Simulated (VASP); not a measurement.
# TiCo: fixed spin moments, part 3 of 3

Aim: the energy of TiCo as a function of its total moment. The start is a computed cell from the Materials Project.

VASP 6.6.1, plane waves and PAW; the level of theory is named at each step.

Still holding for the runs below: The k-mesh is coarse for a metal. A U on the itinerant d states of such a compound is hard to justify; it moves the bands at the Fermi level and favours large moments.

So far. Step 5 (Fixed spin moment, fixed moment 0.44): Energy at zero smearing: -14.13989 eV. Step 5 (Fixed spin moment, fixed moment 0.44): The run ends at a pressure of -9.47 GPa.

## Step 6: Fixed spin moment, fixed moment 0.66

Level of this step: LDA, DFT+U (Co d 4 eV), spin-polarised, total moment fixed; plane waves and PAW (Co, Ti_sv) (VASP).

INCAR reads:

```
SYSTEM = TiCo
PREC = Accurate
ENCUT = 350
EDIFF = 1E-06
NELM = 150
ISMEAR = 1
SIGMA = 0.05
LREAL = .FALSE.
ALGO = Normal
GGA = CA
NBANDS = 19
ISPIN = 2
MAGMOM = 0.66 0
LDAU = .TRUE.
LDAUTYPE = 2
LDAUL = 2 -1
LDAUU = 4 0
LDAUJ = 0 0
LDAUPRINT = 1
LASPH = .TRUE.
LMAXMIX = 4
LORBIT = 11
LWAVE = .FALSE.
LCHARG = .FALSE.
AMIX = 0.2
BMIX = 1E-04
AMIX_MAG = 0.8
BMIX_MAG = 1E-04
NUPDOWN = 0.66
```

POSCAR reads:

```
TiCo
1.0
    2.9861109900      0.0000000000      0.0000000000
    0.0000000000      2.9861109900      0.0000000000
    0.0000000000      0.0000000000      2.9861109900
Co Ti
1 1
Direct
    0.5000000000      0.5000000000      0.5000000000
    0.0000000000      0.0000000000      0.0000000000
```

KPOINTS reads:

```
Automatic mesh
0
Gamma
8 8 8
0 0 0
```

The projector-augmented-wave data sets are Co and Ti_sv (LDA family, release 64).

Command:

```sh
> mpirun -np 1 vasp_std
```

Output:

```text
[... set-up lines as in an earlier step ...]
 entering main loop
       N       E                     dE             d eps       ncg     rms          rms(c)
DAV:   1     0.136216410909E+03    0.13622E+03   -0.78141E+03  2732   0.106E+03
DAV:   2    -0.893276578434E+01   -0.14515E+03   -0.13994E+03  2692   0.286E+02
DAV:   3    -0.160056434850E+02   -0.70729E+01   -0.69736E+01  3085   0.743E+01
DAV:   4    -0.162118745734E+02   -0.20623E+00   -0.20581E+00  3274   0.113E+01
[...]
DAV:  16    -0.142179472067E+02   -0.19338E-04   -0.81971E-05  3988   0.701E-02    0.126E-02
DAV:  17    -0.142179490257E+02   -0.18189E-05   -0.63206E-06  2990   0.359E-02    0.862E-03
DAV:  18    -0.142179491971E+02   -0.17142E-06   -0.11888E-06  1814   0.103E-02
   1 F= -.14217949E+02 E0= -.14218015E+02  d E =0.198301E-03  mag=     0.6600
```

Wall time 9.4 s (1 MPI rank of Intel Xeon 6975P-C (Granite Rapids), shared host); peak memory 0.12 GiB.

From OUTCAR (step 6):

```text
  Total       -1.6097583     -1.6097583     -1.6097583      0.0000000     -0.0000000      0.0000000
  in kB      -96.8619958    -96.8619958    -96.8619958      0.0000000     -0.0000000      0.0000000
  external PRESSURE =     -96.8619958 kB  Pullay stress =       0.0000000 kB

  FREE ENERGIE OF THE ION-ELECTRON SYSTEM (eV)
  ---------------------------------------------------
  free  energy   TOTEN  =       -14.2179491971 eV

  energy  without entropy=      -14.2181474984  energy(sigma->0) =      -14.21801530

 magnetization (x)
# of ion       s       p       d       tot
------------------------------------------
    1        0.027  -0.057   1.448   1.418
    2       -0.010  -0.044  -0.470  -0.523
--------------------------------------------------
tot          0.017  -0.101   0.979   0.894

[... 3 parts as in an earlier step ...]

[... 1 further part left out ...]
[key lines of the parts left out:]
E-fermi :   9.9431
```

Energy at zero smearing: -14.21802 eV.

The run ends at a pressure of -9.69 GPa.

## Step 7: Fixed spin moment, fixed moment 0.88

INCAR, as its differences from that of step 6:

```diff
@@ -12,3 +12,3 @@
 ISPIN = 2
-MAGMOM = 0.66 0
+MAGMOM = 0.88 0
 LDAU = .TRUE.
@@ -28,2 +28,2 @@
 BMIX_MAG = 1E-04
-NUPDOWN = 0.66
+NUPDOWN = 0.88
```

POSCAR is that of step 6.

KPOINTS is that of step 6.

Command:

```sh
> mpirun -np 1 vasp_std
```

Output:

```text
[... set-up lines as in an earlier step ...]
 entering main loop
       N       E                     dE             d eps       ncg     rms          rms(c)
DAV:   1     0.136216179306E+03    0.13622E+03   -0.78136E+03  2732   0.106E+03
DAV:   2    -0.888868848524E+01   -0.14510E+03   -0.13982E+03  2683   0.286E+02
DAV:   3    -0.159838408771E+02   -0.70952E+01   -0.69957E+01  3082   0.744E+01
DAV:   4    -0.161923921346E+02   -0.20855E+00   -0.20801E+00  3268   0.113E+01
[...]
DAV:  16    -0.142630439699E+02   -0.12811E-04   -0.19758E-05  3174   0.455E-02    0.135E-02
DAV:  17    -0.142630452439E+02   -0.12740E-05   -0.45587E-06  2592   0.280E-02    0.710E-03
DAV:  18    -0.142630453454E+02   -0.10151E-06   -0.67217E-06  2819   0.242E-02
   1 F= -.14263045E+02 E0= -.14262864E+02  d E =-.543450E-03  mag=     0.8800
```

Run time: 9.4 s. Hardware: 1 MPI rank; peak memory 0.12 GiB.

From OUTCAR (step 7):

```text
  Total       -1.5729449     -1.5729449     -1.5729449      0.0000000     -0.0000000     -0.0000000
  in kB      -94.6468678    -94.6468678    -94.6468678      0.0000000     -0.0000000     -0.0000000
  external PRESSURE =     -94.6468678 kB  Pullay stress =       0.0000000 kB

  FREE ENERGIE OF THE ION-ELECTRON SYSTEM (eV)
  ---------------------------------------------------
  free  energy   TOTEN  =       -14.2630453454 eV

  energy  without entropy=      -14.2625018955  energy(sigma->0) =      -14.26286420

 magnetization (x)
# of ion       s       p       d       tot
------------------------------------------
    1        0.026  -0.050   1.482   1.457
    2       -0.007  -0.041  -0.335  -0.383
--------------------------------------------------
tot          0.018  -0.091   1.147   1.074

[... 3 parts as in an earlier step ...]

[... 1 further part left out ...]
[key lines of the parts left out:]
E-fermi :   9.7301
```

Spin moment in the PAW sphere by atom:

```csv
atom,spin moment in the PAW sphere (μB)
Co1,1.46
Ti2,-0.38
```

Energy at zero smearing: -14.26286 eV.

The run ends at a pressure of -9.46 GPa.

## Step 8: Fixed spin moment, fixed moment 1.1

INCAR, as its differences from that of step 7:

```diff
@@ -12,3 +12,3 @@
 ISPIN = 2
-MAGMOM = 0.88 0
+MAGMOM = 1.1 0
 LDAU = .TRUE.
@@ -28,2 +28,2 @@
 BMIX_MAG = 1E-04
-NUPDOWN = 0.88
+NUPDOWN = 1.1
```

POSCAR is that of step 7.

KPOINTS is that of step 7.

Command:

```sh
> mpirun -np 1 vasp_std
```

Output:

```text
[... set-up lines as in an earlier step ...]
 entering main loop
       N       E                     dE             d eps       ncg     rms          rms(c)
DAV:   1     0.136217567132E+03    0.13622E+03   -0.78140E+03  2732   0.106E+03
DAV:   2    -0.881521065861E+01   -0.14503E+03   -0.13975E+03  2683   0.286E+02
DAV:   3    -0.159351377171E+02   -0.71199E+01   -0.70301E+01  3088   0.746E+01
DAV:   4    -0.161447826727E+02   -0.20964E+00   -0.20913E+00  3280   0.113E+01
[...]
DAV:  14    -0.142743284082E+02   -0.26938E-03   -0.74232E-04  3698   0.190E-01    0.301E-02
DAV:  15    -0.142743415337E+02   -0.13126E-04   -0.45846E-05  3387   0.490E-02    0.112E-02
DAV:  16    -0.142743422704E+02   -0.73666E-06   -0.44727E-06  2710   0.158E-02
   1 F= -.14274342E+02 E0= -.14274294E+02  d E =-.145791E-03  mag=     1.1000
```

Wall time 8.4 s (1 MPI rank); peak memory 0.13 GiB.

Parts of OUTCAR (step 8):

```text
  Total       -1.5881770     -1.5881770     -1.5881770      0.0000000     -0.0000000     -0.0000000
  in kB      -95.5634106    -95.5634106    -95.5634106      0.0000000     -0.0000000     -0.0000000
  external PRESSURE =     -95.5634106 kB  Pullay stress =       0.0000000 kB

  FREE ENERGIE OF THE ION-ELECTRON SYSTEM (eV)
  ---------------------------------------------------
  free  energy   TOTEN  =       -14.2743422704 eV

  energy  without entropy=      -14.2741964792  energy(sigma->0) =      -14.27429367

 magnetization (x)
# of ion       s       p       d       tot
------------------------------------------
    1        0.026  -0.030   1.505   1.500
    2       -0.005  -0.030  -0.225  -0.259
--------------------------------------------------
tot          0.021  -0.060   1.280   1.240

[... 3 parts as in an earlier step ...]

[... 1 further part left out ...]
[key lines of the parts left out:]
E-fermi :   9.4328
```

Energy at zero smearing: -14.27429 eV.

The run ends at a pressure of -9.56 GPa.

## Step 9: Fixed spin moment, fixed moment 1.32

INCAR, as its differences from that of step 8:

```diff
@@ -12,3 +12,3 @@
 ISPIN = 2
-MAGMOM = 1.1 0
+MAGMOM = 1.32 0
 LDAU = .TRUE.
@@ -28,2 +28,2 @@
 BMIX_MAG = 1E-04
-NUPDOWN = 1.1
+NUPDOWN = 1.32
```

POSCAR is that of step 8.

KPOINTS is that of step 8.

Command:

```sh
> mpirun -np 1 vasp_std
```

Output:

```text
[... set-up lines as in an earlier step ...]
 entering main loop
       N       E                     dE             d eps       ncg     rms          rms(c)
DAV:   1     0.136238443489E+03    0.13624E+03   -0.78140E+03  2732   0.107E+03
DAV:   2    -0.868785896501E+01   -0.14493E+03   -0.13967E+03  2683   0.286E+02
DAV:   3    -0.158132895465E+02   -0.71254E+01   -0.70160E+01  3091   0.744E+01
DAV:   4    -0.160233649742E+02   -0.21008E+00   -0.20956E+00  3277   0.114E+01
[...]
DAV:  16    -0.142333269998E+02   -0.44165E-05   -0.11649E-05  3297   0.252E-02    0.144E-02
DAV:  17    -0.142333252091E+02    0.17906E-05   -0.71343E-06  2912   0.256E-02    0.589E-03
DAV:  18    -0.142333252749E+02   -0.65728E-07   -0.45339E-07  1444   0.731E-03
   1 F= -.14233325E+02 E0= -.14233023E+02  d E =-.905472E-03  mag=     1.3200
```

The job ended after 9.2 s (1 MPI rank; peak memory 0.12 GiB).

From OUTCAR (step 9):

```text
  Total       -1.5973880     -1.5973880     -1.5973880      0.0000000      0.0000000     -0.0000000
  in kB      -96.1176518    -96.1176518    -96.1176518      0.0000000      0.0000000     -0.0000000
  external PRESSURE =     -96.1176518 kB  Pullay stress =       0.0000000 kB

  FREE ENERGIE OF THE ION-ELECTRON SYSTEM (eV)
  ---------------------------------------------------
  free  energy   TOTEN  =       -14.2333252749 eV

  energy  without entropy=      -14.2324198026  energy(sigma->0) =      -14.23302345

 magnetization (x)
# of ion       s       p       d       tot
------------------------------------------
    1        0.026  -0.013   1.516   1.528
    2       -0.004  -0.019  -0.100  -0.123
--------------------------------------------------
tot          0.022  -0.033   1.416   1.406

[... 3 parts as in an earlier step ...]

[... 1 further part left out ...]
[key lines of the parts left out:]
E-fermi :   9.1360
```

Energy at zero smearing: -14.23302 eV.

The run ends at a pressure of -9.61 GPa.

## Step 10: Fixed spin moment, fixed moment 1.54

INCAR, as its differences from that of step 9:

```diff
@@ -12,3 +12,3 @@
 ISPIN = 2
-MAGMOM = 1.32 0
+MAGMOM = 1.54 0
 LDAU = .TRUE.
@@ -28,2 +28,2 @@
 BMIX_MAG = 1E-04
-NUPDOWN = 1.32
+NUPDOWN = 1.54
```

POSCAR is that of step 9.

KPOINTS is that of step 9.

Command:

```sh
> mpirun -np 1 vasp_std
```

Output:

```text
[... set-up lines as in an earlier step ...]
 entering main loop
       N       E                     dE             d eps       ncg     rms          rms(c)
DAV:   1     0.136264124774E+03    0.13626E+03   -0.78142E+03  2732   0.107E+03
DAV:   2    -0.853789501036E+01   -0.14480E+03   -0.13975E+03  2683   0.287E+02
DAV:   3    -0.156754860223E+02   -0.71376E+01   -0.70195E+01  3080   0.744E+01
DAV:   4    -0.158878411530E+02   -0.21236E+00   -0.21183E+00  3304   0.114E+01
[...]
DAV:  14    -0.141748166278E+02   -0.16504E-03   -0.23711E-04  3643   0.111E-01    0.269E-02
DAV:  15    -0.141748364831E+02   -0.19855E-04   -0.10326E-04  3647   0.607E-02    0.162E-02
DAV:  16    -0.141748364493E+02    0.33748E-07   -0.34526E-06  2727   0.151E-02
   1 F= -.14174836E+02 E0= -.14174784E+02  d E =-.158754E-03  mag=     1.5400
```

It took 8.4 s on 1 MPI rank; peak memory 0.12 GiB.

OUTCAR, selected parts (step 10):

```text
  Total       -1.5007063     -1.5007063     -1.5007063      0.0000000      0.0000000      0.0000000
  in kB      -90.3001452    -90.3001452    -90.3001452      0.0000000      0.0000000      0.0000000
  external PRESSURE =     -90.3001452 kB  Pullay stress =       0.0000000 kB

  FREE ENERGIE OF THE ION-ELECTRON SYSTEM (eV)
  ---------------------------------------------------
  free  energy   TOTEN  =       -14.1748364493 eV

  energy  without entropy=      -14.1746776958  energy(sigma->0) =      -14.17478353

 magnetization (x)
# of ion       s       p       d       tot
------------------------------------------
    1        0.026   0.010   1.546   1.583
    2       -0.002  -0.007  -0.007  -0.015
--------------------------------------------------
tot          0.025   0.004   1.540   1.568

[... 3 parts as in an earlier step ...]

[... 1 further part left out ...]
[key lines of the parts left out:]
E-fermi :   8.9916
```

Spin moment in the PAW sphere by atom:

```csv
atom,spin moment in the PAW sphere (μB)
Co1,1.58
Ti2,-0.01
```

Energy at zero smearing: -14.17478 eV.

The run ends at a pressure of -9.03 GPa.

## Step 11: Summary

This step: fixed spin moments, LDA, DFT+U (Co d 4 eV); plane waves and PAW (VASP 6.6.1).

Derived from the runs above.

Numbers from this step:

```
free moment     : 1.027 μB
magnetic energy : 501.8 meV/magnetic atom
```

Energy above the free run against moment of the cell:

```csv
moment of the cell (μB),energy above the free run (meV/magnetic atom)
0.000,502
0.220,538
0.440,137
0.660,58.5
0.880,13.7
1.100,2.23
1.320,43.5
1.540,102
```

## Step 12: Results

- free moment: 1.03 μB

In words: Left free, the cell holds 1.03 μB. Forcing 1.54 μB costs 102 meV a magnetic atom. With U the runs can end in different orbital states, so steps in the curve are no smooth property of the moment. Magnetism lowers the energy, by the amount in the table. U on a cell of metallic elements alone is a test of sensitivity more than a model of the material.

[Lines on the potential files, build, host, timing and source positions are cut from VASP's logs without a mark.]

[Logs are printed without paths, hosts, clocks, repeated set-up lines and the standing remarks that a program may print on its own settings, such as how far it seeks lower states.]

[Hosts, paths, dates, database ids (printed as entryN), source tags and the programs' standing remarks are cut or masked in the printed files.]

[Runs that stopped without an error message from VASP are left out.]

[In band tables of VASP the shares of atoms and orbitals are scaled to a sum of 1 inside the atoms' spheres.]
